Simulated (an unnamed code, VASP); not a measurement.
**Cross-check of GeSe between VASP and the unnamed code**

One calculation is typed for both programs; each brings its own data sets. How far apart do they land? Of the first pair: The structure shown is the start of the unnamed-code relaxation below; VASP solves that cell, so the two are compared at the walk's first step.

Method: plane waves, with VASP 6.6.1 beside it; PBEsol with D3(BJ), in the unnamed code.

### Step 1. The structure

It takes space group Pnma (No. 62, orthorhombic). Conventional cell: a = 10.711 Å, b = 3.864 Å, c = 4.264 Å, α = 90.00°, β = 90.00°, γ = 90.00°. Ge has 3 Se at 2.58 to 2.59 Å nearest. Nearest to Se lie 3 Ge at 2.58 to 2.59 Å. Farther neighbours and most contacts between anions are not listed.

### Step 2. The unnamed code: relaxation, PBEsol with D3(BJ)

The unnamed code runs on its PAW soft_1 files.

The two programs are compared at the cell with which this relaxation starts, whose forces are those of its first step.

input.yaml reads:

```yaml
crystal:
  lattice:
    - [10.7105637359, 0.0, 0.0]
    - [0.0, 3.864397189, 0.0]
    - [0.0, 0.0, 4.2639377659]
  atoms:
    - { symbol: Ge, position: [0.1193814142, 0.75, 0.8961603815] }
    - { symbol: Ge, position: [0.6193814142, 0.75, 0.6038396185] }
    - { symbol: Ge, position: [0.3806185858, 0.25, 0.3961603815] }
    - { symbol: Ge, position: [0.8806185858, 0.25, 0.1038396185] }
    - { symbol: Se, position: [0.8566160944, 0.75, 0.5050055742] }
    - { symbol: Se, position: [0.3566160944, 0.75, -0.0050055742] }
    - { symbol: Se, position: [0.6433839056, 0.25, 1.0050055742] }
    - { symbol: Se, position: [0.1433839056, 0.25, 0.4949944258] }
kpoints:
  mp_grid: { grid: [4, 8, 8] }
hamiltonian:
  xc: pbesol
  dispersion: d3bj
  pseudopotentials: { kind: paw, paw: { folder: soft_1 }, xc_functional: pbe }
scf:
  occupations: { method: gaussian, width: 0.01 }
output:
  forces: true
  stress: true
  eigenvalues: true
relax:
  adjacent_minimum: "off"
  f_tol: 0.001
  max_steps: 60
  cell: { stress_tol: 0.01, fix: [volume] }
```

Run with:

```
$ dft run input.yaml --threads 4 --pin off --max-ram 16384MiB --backend cpu --events-out ev --progress --plain --runs-dir out
```

Numbers of over 12 decimals in the logs are rounded to 6 here.

Output:

```text
Engine: dft, x86_64-unknown-linux-gnu
Pseudopotentials: kind: paw
Pseudopotential: Ge, paw, valence charge 14, recommended cutoff 420 eV (normal), soft_1/Ge.paw
Pseudopotential: Se, paw, valence charge 16, recommended cutoff 420 eV (normal), soft_1/Se.paw
Functional definition: PBEsol
  exchange = pbesol_x
  correlation = pbesol_c
Crystal: 8 atoms, lattice volume = 176.484 Å³
Basis set: ecut = 420 eV, 3461 PW (Γ), exchange–correlation on 144×54×60 points (8 copies of the dense FFT grid, shifted against one another)
Bands: 72, of which v1, the nominal top of the filled ones, is band 60 counted from 1 (59 counted from 0)
Symmetry: 8 space group operations
Space group: Pnma (ITA 62), of the structure as read, at distance tolerance 5.6e-5 Å
k-points: 75 of 256
Non-local potential: Ge, projectors of the file, l = 0: 2, l = 1: 2, l = 2: 3, l = 3: 1
Non-local potential: Se, projectors of the file, l = 0: 2, l = 1: 2, l = 2: 3, l = 3: 1
PAW form: soft (Blöchl's): semilocal exchange-correlation on the pseudo side does not see the compensation charge
PAW frozen core: Ge, regenerated for the run's functional, and the local potential with it (the file was generated under x = pbe(κ = 0.804, μ = 0.219515), c = pbe(β = 0.066725))
PAW frozen core: Se, regenerated for the run's functional, and the local potential with it (the file was generated under x = pbe(κ = 0.804, μ = 0.219515), c = pbe(β = 0.066725))
PAW one-centre angular grid: Ge, 590 points (default); XC on 64 Gauss nodes
PAW one-centre angular grid: Se, 590 points (default); XC on 64 Gauss nodes
Initial density: superposition of atomic densities (chi_scale 0.1, normalization cell, long waves kept (reshape's long-wave potential 0.02 eV rms))
Initial wavefunctions: pseudopotential atomic-orbital guess
Functional: x = pbesol(κ = 0.804, μ = 0.123457), c = pbesol(β = 0.046)
SCF iter   1: F=—  HF=-38716.321468 eV  |F-HF|=—  |Δ(HF+E_count)|=         —  Δρ=3.68e-2  dr2=3.39e0  ethr=3.10e-3  ⟨swp⟩=6.1  Hψ=17598  notcnv=0  defer=2
preconditioner: auto → Resta (q_TF=auto, 2.558 Å⁻¹)  ε∞=4.7  [insulator: Δε(μ)=0.050 eV  Ē_g=9.168 eV  σ=0.010 eV  W_gap=1.00  n_scr=56 (ndim 8)  ℏωp=17.7 eV  f_vac=0.000  D(μ)=0.00/eV (n_scr^D=0)  ε∞_Penn≈4.7]
SCF iter   2: F=—  HF=-38715.563231 eV  |F-HF|=—  |Δ(HF+E_count)|=   7.58e-1  Δρ=1.91e-2  dr2=9.49e-1  ethr=2.83e-3  ⟨swp⟩=2.0  Hψ=6689  notcnv=0  defer=435
SCF iter   3: F=—  HF=-38715.290393 eV  |F-HF|=—  |Δ(HF+E_count)|=   2.73e-1  Δρ=3.46e-3  dr2=3.09e-2  ethr=7.91e-4  ⟨swp⟩=3.8  Hψ=9141  notcnv=0  defer=435
SCF iter   4: F=—  HF=-38715.267586 eV  |F-HF|=—  |Δ(HF+E_count)|=   2.28e-2  Δρ=1.56e-3  dr2=4.03e-3  ethr=2.58e-5  ⟨swp⟩=3.1  Hψ=10390  notcnv=0  defer=435
SCF iter   5: F=—  HF=-38715.268433 eV  |F-HF|=—  |Δ(HF+E_count)|=   8.48e-4  Δρ=3.01e-4  dr2=1.95e-4  ethr=3.36e-6  ⟨swp⟩=2.0  Hψ=8430  notcnv=0  defer=435
SCF iter   6: F=—  HF=-38715.268319 eV  |F-HF|=—  |Δ(HF+E_count)|=   1.15e-4  Δρ=1.41e-4  dr2=3.55e-5  ethr=1.62e-7  ⟨swp⟩=2.0  Hψ=9477  notcnv=0  defer=435
SCF iter   7: F=—  HF=-38715.268300 eV  |F-HF|=—  |Δ(HF+E_count)|=   1.86e-5  Δρ=4.36e-5  dr2=4.08e-6  ethr=2.96e-8  ⟨swp⟩=2.0  Hψ=9877  notcnv=0  defer=435
SCF iter   8: F=—  HF=-38715.268302 eV  |F-HF|=—  |Δ(HF+E_count)|=   2.14e-6  Δρ=8.33e-6  dr2=1.37e-7  ethr=3.40e-9  ⟨swp⟩=2.0  Hψ=6465  notcnv=0  defer=435
SCF iter   9: F=-38715.268302 eV  HF=-38715.268302 eV  |F-HF|=1.48e-9  |Δ(HF+E_count)|=   6.71e-8  Δρ=1.26e-6  dr2=2.60e-9  ethr=8.33e-11  ⟨swp⟩=9.9  Hψ=24744  notcnv=0
[...]
iter 8 did not close the SCF: its close was put off for the readings that it lacked (scf_convergence_deferred on its scf_iter line)
SCF iter   8: F=-38715.276498 eV  HF=-38715.276498 eV  |F-HF|=2.18e-11  |Δ(HF+E_count)|=  2.18e-11  Δρ=1.11e-9  dr2=2.25e-15  ethr=1.00e-12  ⟨swp⟩=1.0  Hψ=5400  notcnv=0
iter 9 did not close the SCF: its close was put off for the readings that it lacked (scf_convergence_deferred on its scf_iter line)
SCF iter   9: F=-38715.276498 eV  HF=-38715.276498 eV  |F-HF|=7.28e-12  |Δ(HF+E_count)|=  1.46e-11  Δρ=2.41e-10  dr2=7.00e-17  ethr=1.00e-12  ⟨swp⟩=1.0  Hψ=5400  notcnv=0
SCF iter  10: F=-38715.276498 eV  HF=-38715.276498 eV  |F-HF|=1.46e-11  |Δ(HF+E_count)|=  7.28e-12  Δρ=6.19e-11  dr2=5.14e-18  ethr=1.00e-12  ⟨swp⟩=1.4  Hψ=11173  notcnv=0
WARN: dispersion: an atom stands within reach of a switch of its C6 between two reference coordination numbers of its element: through that C6 alone, e_disp changes by 0.025 eV or more while the distances to its neighbours run over a stretch of 0.05 Å that contains this geometry (sites counted from 0 in the run's list of atoms or, in a supercell that it derives, in that cell's: here a list of 8) — site 0 (Ge): coordination number 3.553 (about 3.30 to 3.80 with every neighbour 0.05 Å farther or nearer), switch near 3.408 between the references 3.897 (weight 0.76) and 2.919 (weight 0.24), e_disp changing by some 0.03 eV; [rest of the remark cut]
SCF 8 converged in 10 iterations: F = -38715.276498 eV  dr2 = 5.14e-18
relax step   8: F+E_penalty+E_count = -38715.27649840 eV  Δ(F+E_penalty+E_count) = -9.524e-6 eV  max|allowed force component| = 5.029e-4 eV/Å  Δτ_max = 0.0000 Å  P = -0.045 GPa  Ω = 176.484 Å³  fix = [volume]  reactions: volume -0.045 GPa  stress off target by 6.85e-3 GPa on what of the cell is left free  SCF on the basis re-selected at this cell (its energy is not comparable with the rows above)  (10 SCF iters)
basis re-selected at this cell: Δ(F+E_penalty+E_count) = -9.524e-6 eV, ΔP = +0.001 GPa vs the last step (what re-selecting the basis moved, of the pressure what is left beyond the Pulay correction that the steps carried, after the strain that the cell walked since its last selection, with what the two solves' SCF thresholds leave and, on support functions, any second-order correction that the steps lacked; it is no m [...]
SCF converged after 10 iterations
Free energy (F): -38715.276498 eV
Harris-Foulkes:  -38715.276498 eV  (|F-HF|=1.46e-11)
Internal energy: -38715.276498 eV  (E = F + TS)
E sigma→0 (E₀):  -38715.276498 eV
Fermi energy:    9.164198 eV
--- Per-component energies (eV) ---
  E_band       = -2062.172380
  E_kinetic    = 809.125016
  E_local      = -18405.629325  (includes V_loc(G=0)·N_el)
  E_nonlocal   = -552.122819
  E_hartree    = 9295.743439
  E_xc         = -624.851851
  E_vxc        = -623.676976  (∫ρ·V_xc dr)
  E_paw        = -16211.119657  (= ΣΔE_a)
  E_vpaw       = -1881.353691  (= ΣTr[D̂ρ^β])
  E_aug_tail   = -0.001462  (compensation charges beyond the density's cutoff)
  E_ewald      = -13031.586749
  E_disp       = -2.538648  (pairwise vdW)
  E_core_change = 7.705558  (= ΣΔE_core)
  E_smearing   = -0.000000  (= −TS)
  E_closure    = -0.000000  (closes the sum)
  Σ components = -38715.276498   (vs F -38715.276498, Δ=0.00e0)
--- Forces (eV/Å), atoms counted from 1 ---
  atom   1  Ge     0.00050291     0.00000000    -0.00040108
  atom   2  Ge     0.00050291     0.00000000     0.00040108
  atom   3  Ge    -0.00050291     0.00000000    -0.00040108
  atom   4  Ge    -0.00050291     0.00000000     0.00040108
  atom   5  Se    -0.00031510     0.00000000    -0.00026770
  atom   6  Se    -0.00031510     0.00000000     0.00026770
  atom   7  Se     0.00031510     0.00000000    -0.00026770
  atom   8  Se     0.00031510     0.00000000     0.00026770
  max |Σ_I F_I| component: 5.42e-20 eV/Å
--- Stress (GPa, compression-positive) ---
       -0.052274       0.000000       0.000000
        0.000000      -0.041593      -0.000000
        0.000000      -0.000000      -0.042420
  P = ⅓ Tr σ = -0.0454 GPa (-0.454 kbar)
--- Band table (eV; the first three rows and the last of 75) ---
  k-point 0: bands = [... 56 lower, 7.3826, 7.6935, 7.9465, 8.5941, 9.4052, 11.5233, 11.5249, 11.5711, ... 8 higher]
  k-point 1: bands = [... 56 lower, 7.3971, 7.7272, 7.9873, 8.5827, 9.3997, 11.1786, 11.5407, 11.6918, ... 8 higher]
  k-point 2: bands = [... 56 lower, 7.3887, 7.7495, 8.4234, 8.6268, 9.6577, 10.3169, 10.9146, 11.1573, ... 8 higher]
  k-point 74: bands = [... 56 lower, 7.2879, 7.2879, 7.2879, 7.2879, 11.3178, 11.3178, 11.3178, 11.3178, ... 8 higher]
--- Relaxed structure (7 steps of the walk, 7 accepted, 1 SCFs on fresh bases) ---
  F+E_penalty+E_count = -38715.27649840 eV   max|allowed force component| = 5.029e-4 eV/Å   (the final SCF, on the basis selected at the relaxed cell)
  cell:  # Å, volume = 176.4838 Å³
    - [10.707358, 0.0, 0.0]
    - [0.0, 3.842897, 0.0]
    - [0.0, 0.0, 4.289077]
  atoms:
    - { symbol: Ge, position: [0.121097, 0.75, 0.893621] }
    - { symbol: Ge, position: [0.621097, 0.75, 0.606379] }
    - { symbol: Ge, position: [0.378903, 0.25, 0.393621] }
    - { symbol: Ge, position: [0.878903, 0.25, 0.106379] }
    - { symbol: Se, position: [0.856428, 0.75, 0.502911] }
    - { symbol: Se, position: [0.356428, 0.75, -0.002911] }
    - { symbol: Se, position: [0.643572, 0.25, 1.002911] }
    - { symbol: Se, position: [0.143572, 0.25, 0.497089] }
```

The job ended after 92 s (4 threads of Intel Xeon Platinum 8488C (Sapphire Rapids), shared host; peak memory 1.1 GiB).

The column dr2 measures how far the density is from self-consistency, as an energy; F and HF (Harris–Foulkes) agree once it is small.

### Step 3. VASP: single point, PBEsol with D3(BJ), start cell, pair 1

The same cell, functional, mesh and smearing now go to VASP, with its own data sets.

Lines of VASP's logs that name or quote its potential files are left out.

INCAR reads:

```
SYSTEM = GeSe
PREC = Accurate
ENCUT = 410
EDIFF = 1E-06
NELM = 120
ISMEAR = 0
SIGMA = 0.01
LREAL = .FALSE.
ALGO = Normal
GGA = PS
IVDW = 12
NBANDS = 49
LORBIT = 11
LWAVE = .FALSE.
LCHARG = .FALSE.
ISIF = 2
LASPH = .TRUE.
GGA_COMPAT = .FALSE.
EFERMI = MIDGAP
KPAR = 2
```

POSCAR reads:

```
GeSe
1.0
   10.7105640000      0.0000000000      0.0000000000
    0.0000000000      3.8643970000      0.0000000000
    0.0000000000      0.0000000000      4.2639380000
Ge Se
4 4
Direct
    0.1193814116      0.7500000000      0.8961603100
    0.6193814116      0.7500000000      0.6038396900
    0.3806185883      0.2500000000      0.3961603100
    0.8806185884      0.2500000000      0.1038396900
    0.8566160942      0.7500000000      0.5050055254
    0.3566160942      0.7500000000      0.9949944746
    0.6433839058      0.2500000000      0.0050055254
    0.1433839059      0.2500000000      0.4949944746
```

KPOINTS reads:

```
Automatic mesh
0
Gamma
4 8 8
0 0 0
```

The projector-augmented-wave data sets are Ge_d and Se (PBE family, release 64).

Run with:

```
$ mpirun -np 2 vasp_std
```

Output:

```text
[banner, memory and clock lines left out]
running    2 mpi-ranks, on    1 nodes
 distrk:  each k-point on    1 cores,    2 groups
 distr:  one band on    1 cores,    1 groups

 POSCAR found type information on POSCAR GeSe
 POSCAR found :  2 types and       8 ions
|                                                                             |
|               ----> ADVICE to this user running VASP <----                  |
|                                                                             |
|     You enforced a specific xc type in the INCAR file but a different       |
|     [... a line on the potential file left out ...]
|     I HOPE YOU KNOW WHAT YOU ARE DOING!                                     |
|                                                                             |

 LDA part: xc-table for (Slater+PW92), standard interpolation
 POSCAR, INCAR and KPOINTS ok, starting setup
 FFT: planning ... GRIDC
 FFT: planning ... GRID_SOFT
 FFT: planning ... GRID
 WAVECAR not read
 entering main loop
       N       E                     dE             d eps       ncg     rms          rms(c)
DAV:   1     0.826603555603E+03    0.82660E+03   -0.32068E+04  9302   0.313E+03
DAV:   2     0.124451969357E+03   -0.70215E+03   -0.67361E+03  7350   0.862E+02
DAV:   3    -0.258209986146E+02   -0.15027E+03   -0.14361E+03  8591   0.210E+02
DAV:   4    -0.369879651541E+02   -0.11167E+02   -0.10975E+02  8779   0.642E+01
DAV:   5    -0.373367199853E+02   -0.34875E+00   -0.34747E+00  8432   0.118E+01    0.678E+00
DAV:   6    -0.370222569446E+02    0.31446E+00   -0.56572E-01 10314   0.476E+00    0.417E+00
DAV:   7    -0.369921454630E+02    0.30111E-01   -0.25927E-01  9537   0.211E+00    0.870E-01
DAV:   8    -0.369872161500E+02    0.49293E-02   -0.30900E-02  9823   0.139E+00    0.215E-01
DAV:   9    -0.369873696838E+02   -0.15353E-03   -0.33007E-03  8564   0.358E-01    0.779E-02
DAV:  10    -0.369873825966E+02   -0.12913E-04   -0.24668E-04  8892   0.846E-02    0.312E-02
DAV:  11    -0.369873915435E+02   -0.89468E-05   -0.34217E-05  9920   0.415E-02    0.935E-03
DAV:  12    -0.369873882895E+02    0.32540E-05   -0.10394E-05  8606   0.209E-02    0.370E-03
DAV:  13    -0.369873882416E+02    0.47914E-07   -0.12434E-06  5481   0.788E-03
   1 F= -.39515070E+02 E0= -.39515070E+02  d E =-.535834-167
```

From OUTCAR (step 3):

```text
ion  position               nearest neighbor table
   1  0.119  0.750  0.896-   6 2.58   8 2.59   8 2.59
   2  0.619  0.750  0.604-   5 2.58   7 2.59   7 2.59
   3  0.381  0.250  0.396-   8 2.58   6 2.59   6 2.59
   4  0.881  0.250  0.104-   7 2.58   5 2.59   5 2.59
   5  0.857  0.750  0.505-   2 2.58   4 2.59   4 2.59
   6  0.357  0.750  0.995-   1 2.58   3 2.59   3 2.59
   7  0.643  0.250  0.005-   4 2.58   2 2.59   2 2.59
   8  0.143  0.250  0.495-   3 2.58   1 2.59   1 2.59

  LATTYP: Found a simple orthorhombic cell.
 ALAT       =     3.8643970000
 B/A-ratio  =     1.1033902573
 C/A-ratio  =     2.7716003299

 Subroutine GETGRP returns: Found  8 space group operations
 (whereof  2 operations were pure point group operations)

The static configuration has the point symmetry S_2 .
 The point group associated with its full space group is D_2h.

 Found     75 irreducible k-points:

   k-points           NKPTS =     75   k-points in BZ     NKDIM =     75   number of bands    NBANDS=     49

   dimension x,y,z NGX =    72 NGY =   28 NGZ =   28
   dimension x,y,z NGXF=   144 NGYF=   56 NGZF=   56

   ENCUT  =  410.0 eV  30.13 Ry    5.49 a.u.  17.68  6.38  7.04*2*pi/ulx,y,z

   NELECT =      80.0000    total number of electrons

 k-points in reciprocal lattice and weights: Automatic mesh
   0.00000000  0.00000000  0.00000000       0.004
   0.25000000  0.00000000  0.00000000       0.008
   0.50000000  0.00000000  0.00000000       0.004
   0.00000000  0.12500000  0.00000000       0.008
   0.25000000  0.12500000  0.00000000       0.016
   0.50000000  0.12500000  0.00000000       0.008
   0.00000000  0.25000000  0.00000000       0.008
   0.25000000  0.25000000  0.00000000       0.016
   0.50000000  0.25000000  0.00000000       0.008
[...]
0.25000000  0.50000000  0.50000000       0.008
   0.50000000  0.50000000  0.50000000       0.004

 average (electrostatic) potential at core
       1 -74.3024       2 -74.3024       3 -74.3024       4 -74.3024       5 -53.5395
       6 -53.5395       7 -53.5395       8 -53.5395

 E-fermi :   4.9348

 k-point     1 :       0.0000    0.0000    0.0000
  band No.  band energies     occupation
    ...
     36       2.7804      2.00000
     37       3.1907      2.00000
     38       3.4543      2.00000
     39       3.7744      2.00000
     40       4.3512      2.00000
     41       5.1330      0.00000
     42       7.3661      0.00000
     43       7.3840      0.00000
     44       7.3964      0.00000
     45       7.7248      0.00000
    ...

 k-point     2 :       0.2500    0.0000    0.0000
  band No.  band energies     occupation
    ...
     36       2.6356      2.00000
     37       2.8019      2.00000
     38       3.0870      2.00000
     39       3.9243      2.00000
     40       4.3185      2.00000
     41       5.9843      0.00000
     42       7.0531      0.00000
     43       7.1457      0.00000
     44       7.6222      0.00000
     45       7.9786      0.00000
    ...

 k-point     3 :       0.5000    0.0000    0.0000
  band No.  band energies     occupation
    ...
     36       2.4078      2.00000
     37       2.8166      2.00000
     38       2.8166      2.00000
     39       4.1632      2.00000
     40       4.1632      2.00000
     41       6.9618      0.00000
     42       6.9618      0.00000
     43       7.1661      0.00000
     44       7.1661      0.00000
     45       8.2967      0.00000
    ...

 Edisp (eV)   -2.52768

  Total      -1.01158    -1.04744    -0.89241     0.00000     0.00000     0.00000
  in kB      -9.18342    -9.50903    -8.10158     0.00000     0.00000     0.00000
  external pressure =       -8.93 kB  Pullay stress =        0.00 kB

  energy-cutoff  :      410.00
  volume of cell :      176.48
      direct lattice vectors                 reciprocal lattice vectors
    10.710564000  0.000000000  0.000000000     0.093365765  0.000000000  0.000000000
     0.000000000  3.864397000  0.000000000     0.000000000  0.258772585  0.000000000
     0.000000000  0.000000000  4.263938000     0.000000000  0.000000000  0.234524986

 POSITION                                       TOTAL-FORCE (eV/Angst)
 -----------------------------------------------------------------------------------
      1.27864      2.89830      3.82117         0.098746     -0.000000     -0.071362
      6.63392      2.89830      2.57474         0.098746     -0.000000      0.071362
      4.07664      0.96610      1.68920        -0.098746     -0.000000     -0.071362
      9.43192      0.96610      0.44277        -0.098746      0.000000      0.071362
      9.17484      2.89830      2.15331        -0.051420     -0.000000     -0.064384
      3.81956      2.89830      4.24259        -0.051420     -0.000000      0.064384
      6.89100      0.96610      0.02134         0.051420     -0.000000     -0.064384
      1.53572      0.96610      2.11063         0.051420     -0.000000      0.064384
 -----------------------------------------------------------------------------------
    total drift:                               -0.000001     -0.000000      0.000000

  FREE ENERGIE OF THE ION-ELECTRON SYSTEM (eV)
  ---------------------------------------------------
  free  energy   TOTEN  =       -39.5150701150 eV

  energy  without entropy=      -39.5150701150  energy(sigma->0) =      -39.51507012

 total charge
# of ion       s       p       d       tot
------------------------------------------
    1        1.309   0.801  10.028  12.139
    2        1.309   0.801  10.028  12.139
    3        1.309   0.801  10.028  12.139
    4        1.309   0.801  10.028  12.139
    5        1.477   2.298   0.037   3.812
    6        1.477   2.298   0.037   3.812
    7        1.477   2.298   0.037   3.812
    8        1.477   2.298   0.037   3.812
--------------------------------------------------
tot         11.147  12.397  40.260  63.804

[... 3 further parts left out ...]
```

The run ends at a pressure of -0.89 GPa, with forces up to 0.12 eV/Å.

### Step 4. Differences

Known differences besides the potentials themselves: the data sets hold 120 valence electrons in the unnamed code (on its PAW soft_1 files) and 80 in VASP; the cutoff is 420 eV in the unnamed code and 410 eV in VASP; the unnamed code makes its cores anew for this functional, VASP keeps those of its PBE data sets. Total energies have different zeros and are not compared.

Forces (eV/Å; atoms numbered as in POSCAR):

| atom | unnamed code x, y, z | VASP x, y, z |
| --- | --- | --- |
| Ge1 | 0.114, 0.000, -0.083 | 0.099, 0.000, -0.071 |
| Ge2 | 0.114, 0.000, 0.083 | 0.099, 0.000, 0.071 |
| Ge3 | -0.114, 0.000, -0.083 | -0.099, 0.000, -0.071 |
| Ge4 | -0.114, 0.000, 0.083 | -0.099, 0.000, 0.071 |
| Se5 | -0.060, 0.000, -0.075 | -0.051, 0.000, -0.064 |
| Se6 | -0.060, 0.000, 0.075 | -0.051, 0.000, 0.064 |
| Se7 | 0.060, 0.000, -0.075 | 0.051, 0.000, -0.064 |
| Se8 | 0.060, 0.000, 0.075 | 0.051, 0.000, 0.064 |

The forces differ by 9.5 meV/Å r.m.s., which is 15.8 % of the r.m.s. force of 0.060 eV/Å (both taken over all components).

### Step 5. The unnamed code: relaxation, PBEsol with D3(BJ)

This run makes the geometry at which the two programs are then compared.

The structure compared here is the end of the unnamed-code relaxation.

This is the run of step 2 again, met here at its other cell.

[end of part 1 of 2]

[Lines on the potential files, build, host, timing and source positions are cut from VASP's logs without a mark.]

[Logs are printed without paths, hosts, clocks, repeated set-up lines and the standing remarks that a program may print on its own settings, such as how far it seeks lower states.]

[Hosts, paths, dates, database ids (printed as entryN), source tags and the programs' standing remarks are cut or masked in the printed files.]

[VASP runs that did not converge can be left out without a line of their own.]
